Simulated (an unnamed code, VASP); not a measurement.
# Cross-check of TiPt between VASP and the unnamed code, part 2 of 2

Wanted: the spread between two codes on one cell, functional and k mesh. The cell is taken from a series of runs on this material, whose earlier steps may have relaxed, scaled, displaced or heated it; both programs get it as it stands.

VASP 6.6.1 and the unnamed code.

So far: Starting point; the unnamed code: zone-centre phonons, PBEsol.

### Step 3. VASP: zone-centre phonons, PBEsol

Level of this step: PBEsol; plane waves and PAW (Ti_sv, Pt) (VASP).

The same cell, functional, mesh and smearing now go to VASP, with its own data sets.

Lines of VASP's logs that name or quote its potential files are left out.

INCAR

```
SYSTEM = TiPt
PREC = Accurate
ENCUT = 500
EDIFF = 1E-08
NELM = 120
ISMEAR = 1
SIGMA = 0.2
LREAL = .FALSE.
ALGO = Normal
GGA = PS
NBANDS = 17
LASPH = .TRUE.
LORBIT = 11
LWAVE = .FALSE.
LCHARG = .FALSE.
ISIF = 2
IBRION = 8
GGA_COMPAT = .FALSE.
KPAR = 2
```

POSCAR

```
TiPt
1.0
    3.1398317154      0.0000000000      0.0000000000
    0.0000000000      3.1398317154      0.0000000000
    0.0000000000      0.0000000000      3.1398317154
Ti Pt
1 1
Direct
    0.5000000000      0.5000000000      0.5000000000
    0.0000000000      0.0000000000      0.0000000000
```

KPOINTS

```
Automatic mesh
0
Gamma
16 16 16
0 0 0
```

Potentials, in the order of the species: Ti_sv and Pt (PBE family, release 64).

Command:

```bash
$ mpirun -np 2 vasp_std
```

Numbers of over 12 decimals in the logs are rounded to 6 here.

Log:

```text
[banner, memory and clock lines left out]
running    2 mpi-ranks, on    1 nodes
 distrk:  each k-point on    1 cores,    2 groups
 distr:  one band on    1 cores,    1 groups

 POSCAR found type information on POSCAR TiPt
 POSCAR found :  2 types and       2 ions
|                                                                             |
|               ----> ADVICE to this user running VASP <----                  |
|                                                                             |
|     You enforced a specific xc type in the INCAR file but a different       |
|     [... a line on the potential file left out ...]
|     I HOPE YOU KNOW WHAT YOU ARE DOING!                                     |
|                                                                             |

 LDA part: xc-table for (Slater+PW92), standard interpolation
 POSCAR, INCAR and KPOINTS ok, starting setup
 FFT: planning ... GRIDC
 FFT: planning ... GRID_SOFT
 FFT: planning ... GRID
 WAVECAR not read
 entering main loop
       N       E                     dE             d eps       ncg     rms          rms(c)
DAV:   1     0.189229479284E+03    0.18923E+03   -0.11316E+04  5634   0.145E+03
DAV:   2    -0.468979209531E+01   -0.19392E+03   -0.18869E+03  6085   0.376E+02
DAV:   3    -0.183982489122E+02   -0.13708E+02   -0.13495E+02  8474   0.913E+01
DAV:   4    -0.190352925475E+02   -0.63704E+00   -0.63404E+00  6929   0.157E+01
DAV:   5    -0.190551067795E+02   -0.19814E-01   -0.19807E-01  7292   0.255E+00    0.136E+01
DAV:   6    -0.174560611623E+02    0.15990E+01   -0.10565E+01  5996   0.329E+01    0.743E+00
DAV:   7    -0.170872485918E+02    0.36881E+00   -0.66027E+00  6319   0.189E+01    0.410E+00
DAV:   8    -0.168707104523E+02    0.21654E+00   -0.89545E-01  5983   0.902E+00    0.105E+00
DAV:   9    -0.168699561042E+02    0.75435E-03   -0.46374E-02  6439   0.225E+00    0.429E-01
DAV:  10    -0.168695077885E+02    0.44832E-03   -0.46513E-03  7006   0.565E-01    0.172E-01
DAV:  11    -0.168694045736E+02    0.10321E-03   -0.11925E-03  6429   0.262E-01    0.501E-02
DAV:  12    -0.168693949526E+02    0.96210E-05   -0.15666E-04  5988   0.146E-01    0.178E-02
DAV:  13    -0.168693920931E+02    0.28595E-05   -0.24818E-05  6248   0.417E-02    0.555E-03
DAV:  14    -0.168693911748E+02    0.91825E-06   -0.33933E-06  5967   0.203E-02    0.100E-03
DAV:  15    -0.168693911332E+02    0.41681E-07   -0.55010E-08  6289   0.215E-03    0.450E-04
DAV:  16    -0.168693911420E+02   -0.88939E-08   -0.17817E-08  4781   0.109E-03
   1 F= -.16869391E+02 E0= -.16869555E+02  d E =0.491612E-03
 Linear response reoptimize wavefunctions to high precision
DAV:   1    -0.168693911419E+02    0.18645E-09   -0.25557E-09  5482   0.442E-04
DAV:   2    -0.168693911419E+02   -0.77307E-11   -0.58093E-11  2937   0.495E-05
 Linear response DOF=           2
 Linear response progress:
  Degree of freedom:   1/  2
       N       E                     dE             d eps       ncg     rms          rms(c)
RMM:   1    -0.672640356200E+00   -0.67264E+00    0.21070E+01 14189   0.137E+02
RMM:   2    -0.646598067883E+00    0.26042E-01   -0.23820E-01 22896   0.389E+00    0.226E-01
RMM:   3    -0.644745827544E+00    0.18522E-02   -0.18420E-02 25855   0.949E-01    0.109E-01
RMM:   4    -0.645319789873E+00   -0.57396E-03   -0.15304E-02 28466   0.469E-01    0.251E-02
RMM:   5    -0.646439854563E+00   -0.11201E-02   -0.78983E-04 29251   0.132E-01    0.134E-02
RMM:   6    -0.647162772755E+00   -0.72292E-03   -0.15897E-04 28606   0.580E-02    0.549E-03
RMM:   7    -0.647302151734E+00   -0.13938E-03   -0.28292E-05 28973   0.243E-02    0.266E-03
RMM:   8    -0.647224177088E+00    0.77975E-04   -0.11400E-05 30119   0.118E-02    0.135E-03
RMM:   9    -0.647288793084E+00   -0.64616E-04   -0.59466E-06 29150   0.582E-03    0.172E-04
RMM:  10    -0.647285841381E+00    0.29517E-05   -0.57165E-06 32085   0.325E-03    0.212E-04
RMM:  11    -0.647292266989E+00   -0.64256E-05   -0.52256E-06 29763   0.209E-03    0.495E-05
RMM:  12    -0.647293512489E+00   -0.12455E-05   -0.46904E-06 32158   0.150E-03    0.338E-05
RMM:  13    -0.647294540165E+00   -0.10277E-05   -0.41024E-06 30451   0.115E-03    0.185E-05
RMM:  14    -0.647294634560E+00   -0.94394E-07   -0.38131E-06 30060   0.949E-04    0.777E-06
RMM:  15    -0.647294573052E+00    0.61507E-07   -0.33578E-06 32913   0.798E-04    0.934E-06
RMM:  16    -0.647294693853E+00   -0.12080E-06   -0.30501E-06 29406   0.699E-04    0.728E-06
RMM:  17    -0.647294712074E+00   -0.18221E-07   -0.28972E-06 33429   0.623E-04    0.948E-06
RMM:  18    -0.647294829635E+00   -0.11756E-06   -0.26967E-06 27677   0.573E-04    0.184E-05
RMM:  19    -0.647294871837E+00   -0.42202E-07   -0.26125E-06 27305   0.524E-04    0.158E-05
RMM:  20    -0.647294875011E+00   -0.31739E-08   -0.24781E-06 30482   0.480E-04    0.179E-05
RMM:  21    -0.647294907076E+00   -0.32064E-07   -0.24270E-06 27701   0.448E-04    0.184E-05
 first order change of Fermi-energy  -0.18696E-02
 force on displaced ion       1 direction 1 :  -3.144   0.000  -0.000
 Linear response progress:
  Degree of freedom:   2/  2
       N       E                     dE             d eps       ncg     rms          rms(c)
RMM:   1    -0.245479950222E+00   -0.24548E+00   -0.21360E-01 27640   0.300E+00
RMM:   2    -0.247095033238E+00   -0.16151E-02   -0.17771E-02 26583   0.703E-01    0.122E-01
RMM:   3    -0.247225748254E+00   -0.13072E-03   -0.99648E-04 27257   0.182E-01    0.741E-02
RMM:   4    -0.247757502511E+00   -0.53175E-03   -0.84882E-04 27721   0.157E-01    0.172E-02
RMM:   5    -0.247731369667E+00    0.26133E-04   -0.84590E-05 28469   0.434E-02    0.138E-02
RMM:   6    -0.247678845446E+00    0.52524E-04   -0.28833E-05 28017   0.231E-02    0.679E-03
RMM:   7    -0.247644366903E+00    0.34479E-04   -0.10522E-05 28512   0.133E-02    0.219E-03
RMM:   8    -0.247612347912E+00    0.32019E-04   -0.28527E-06 28560   0.793E-03    0.215E-03
RMM:   9    -0.247625859664E+00   -0.13512E-04   -0.11206E-06 27448   0.522E-03    0.334E-04
RMM:  10    -0.247621943071E+00    0.39166E-05   -0.24091E-07 29851   0.192E-03    0.909E-05
RMM:  11    -0.247621875759E+00    0.67312E-07    0.90170E-08 31818   0.885E-04    0.539E-05
RMM:  12    -0.247620986553E+00    0.88921E-06   -0.21265E-08 29673   0.513E-04    0.716E-05
RMM:  13    -0.247621493386E+00   -0.50683E-06    0.18752E-07 29180   0.311E-04    0.899E-06
RMM:  14    -0.247621504473E+00   -0.11087E-07   -0.13305E-08 32816   0.165E-04    0.954E-06
RMM:  15    -0.247621507546E+00   -0.30730E-08    0.60015E-08 32600   0.981E-05    0.116E-05
 first order change of Fermi-energy   0.18594E-02
 force on displaced ion       2 direction 1 :  -3.150  -0.000   0.000
 Linear response finished
```

From OUTCAR (step 3):

```text
ion  position               nearest neighbor table
   1  0.500  0.500  0.500-   2 2.72   2 2.72   2 2.72   2 2.72   2 2.72   2 2.72   2 2.72   2 2.72

  LATTYP: Found a simple cubic cell.
 ALAT       =     3.1398317154

 Subroutine GETGRP returns: Found 48 space group operations
 (whereof 48 operations were pure point group operations)

The static configuration has the point symmetry O_h .

 Found    165 irreducible k-points:

   k-points           NKPTS =    165   k-points in BZ     NKDIM =    165   number of bands    NBANDS=     17

   dimension x,y,z NGX =    24 NGY =   24 NGZ =   24
   dimension x,y,z NGXF=    48 NGYF=   48 NGZF=   48

   ENCUT  =  500.0 eV  36.75 Ry    6.06 a.u.   5.72  5.72  5.72*2*pi/ulx,y,z

   NELECT =      22.0000    total number of electrons

 k-points in reciprocal lattice and weights: Automatic mesh
   0.00000000  0.00000000  0.00000000       0.000
   0.06250000  0.00000000  0.00000000       0.001
   0.12500000  0.00000000  0.00000000       0.001
   0.18750000  0.00000000  0.00000000       0.001
   0.25000000  0.00000000  0.00000000       0.001
   0.31250000  0.00000000  0.00000000       0.001
   0.37500000  0.00000000  0.00000000       0.001
   0.43750000  0.00000000  0.00000000       0.001
   0.50000000  0.00000000  0.00000000       0.001
[...]
0.50000000  0.50000000  0.43750000       0.001
   0.50000000  0.50000000  0.50000000       0.000

 average (electrostatic) potential at core
       1 -70.7338       2 -63.7070

  Total       -0.0244819     -0.0244819     -0.0244819     -0.0000000      0.0000000     -0.0000000
  in kB       -1.2671754     -1.2671754     -1.2671754     -0.0000000      0.0000000     -0.0000000
  external PRESSURE =      -1.2671754 kB  Pullay stress =       0.0000000 kB

  energy-cutoff  :      500.00
  volume of cell :       30.95
      direct lattice vectors                 reciprocal lattice vectors
     3.139831715  0.000000000  0.000000000     0.318488407  0.000000000  0.000000000
     0.000000000  3.139831715  0.000000000     0.000000000  0.318488407  0.000000000
     0.000000000  0.000000000  3.139831715     0.000000000  0.000000000  0.318488407

 POSITION                                       TOTAL-FORCE (eV/Angst)
 -----------------------------------------------------------------------------------
      1.56992      1.56992      1.56992         0.000000      0.000000      0.000000
      0.00000      0.00000      0.00000         0.000000      0.000000      0.000000
 -----------------------------------------------------------------------------------
    total drift:                                0.000000      0.000000     -0.000000

 Eigenvectors and eigenvalues of the dynamical matrix
 ----------------------------------------------------

   1 f  =    4.471760 THz    28.096894 2PiTHz  149.161845 cm-1    18.493703 meV
             X         Y         Z           dx          dy          dz
      1.569916  1.569916  1.569916    -0.895891   -0.000000    0.000000
      0.000000  0.000000  0.000000     0.444274    0.000000    0.000000

   2 f  =    4.471760 THz    28.096894 2PiTHz  149.161845 cm-1    18.493703 meV
             X         Y         Z           dx          dy          dz
      1.569916  1.569916  1.569916     0.000000   -0.895891    0.000000
      0.000000  0.000000  0.000000     0.000000    0.444274    0.000000

   3 f  =    4.471760 THz    28.096894 2PiTHz  149.161845 cm-1    18.493703 meV
             X         Y         Z           dx          dy          dz
      1.569916  1.569916  1.569916     0.000000   -0.000000   -0.895891
      0.000000  0.000000  0.000000     0.000000    0.000000    0.444274

   4 f/i=    0.001741 THz     0.010938 2PiTHz    0.058069 cm-1     0.007200 meV
             X         Y         Z           dx          dy          dz
      1.569916  1.569916  1.569916     0.000000   -0.000000   -0.444274
      0.000000  0.000000  0.000000     0.000000    0.000000   -0.895891

   5 f/i=    0.001741 THz     0.010938 2PiTHz    0.058069 cm-1     0.007200 meV
             X         Y         Z           dx          dy          dz
      1.569916  1.569916  1.569916    -0.444274   -0.000000   -0.000000
      0.000000  0.000000  0.000000    -0.895891    0.000000    0.000000

   6 f/i=    0.001741 THz     0.010938 2PiTHz    0.058069 cm-1     0.007200 meV
             X         Y         Z           dx          dy          dz
      1.569916  1.569916  1.569916    -0.000000   -0.444274    0.000000
      0.000000  0.000000  0.000000    -0.000000   -0.895891    0.000000

 ELASTIC MODULI CONTR FROM IONIC RELAXATION (kBar)
 Direction    XX          YY          ZZ          XY          YZ          ZX
 --------------------------------------------------------------------------------
 XX           0.0000      0.0000      0.0000      0.0000      0.0000      0.0000
 YY           0.0000      0.0000      0.0000      0.0000      0.0000      0.0000
 ZZ           0.0000      0.0000      0.0000      0.0000      0.0000      0.0000
 XY           0.0000      0.0000      0.0000      0.0000      0.0000      0.0000
 YZ           0.0000      0.0000      0.0000      0.0000      0.0000      0.0000
 ZX           0.0000      0.0000      0.0000      0.0000      0.0000      0.0000
 --------------------------------------------------------------------------------
```

### Step 4. Comparison

Known differences besides the potentials themselves: the data sets hold 30 valence electrons in the unnamed code (on its PAW soft_1 files) and 22 in VASP; the cutoff is 420 eV in the unnamed code and 500 eV in VASP; the unnamed code makes its cores anew for this functional, VASP keeps those of its PBE data sets. Total energies have different zeros and are not compared.

Compared:

```tsv
quantity	unnamed code	VASP	difference
optical mode 1 to 3 (cm⁻¹)	148.9	149.2	-0.16 %
```

Modes are paired by rising frequency, not by their patterns, so a pair may set unlike modes beside each other; they are those without the splitting of longitudinal modes.

### Step 5. Outcome

```
r.m.s. difference of the optical zone-centre modes, each program's sorted by frequency (zone-centre phonons, PBEsol) : 0.23 cm⁻¹
```

**Reading.** The r.m.s. difference of the optical zone-centre modes, each program's sorted by frequency is 0.23 cm⁻¹ (zone-centre phonons, PBEsol). The data sets hold unlike numbers of valence electrons (30 in the unnamed code and 22 in VASP), so part of the differences may come from the potentials. How closely two codes agree says nothing of how well the functional describes the real material.

[Lines on the potential files, build, host, timing and source positions are cut from VASP's logs without a mark.]

[Logs are printed without paths, hosts, clocks, repeated set-up lines and the standing remarks that a program may print on its own settings, such as how far it seeks lower states.]

[Hosts, paths, dates, database ids (printed as entryN), source tags and the programs' standing remarks are cut or masked in the printed files.]

[VASP runs that did not converge can be left out without a line of their own.]
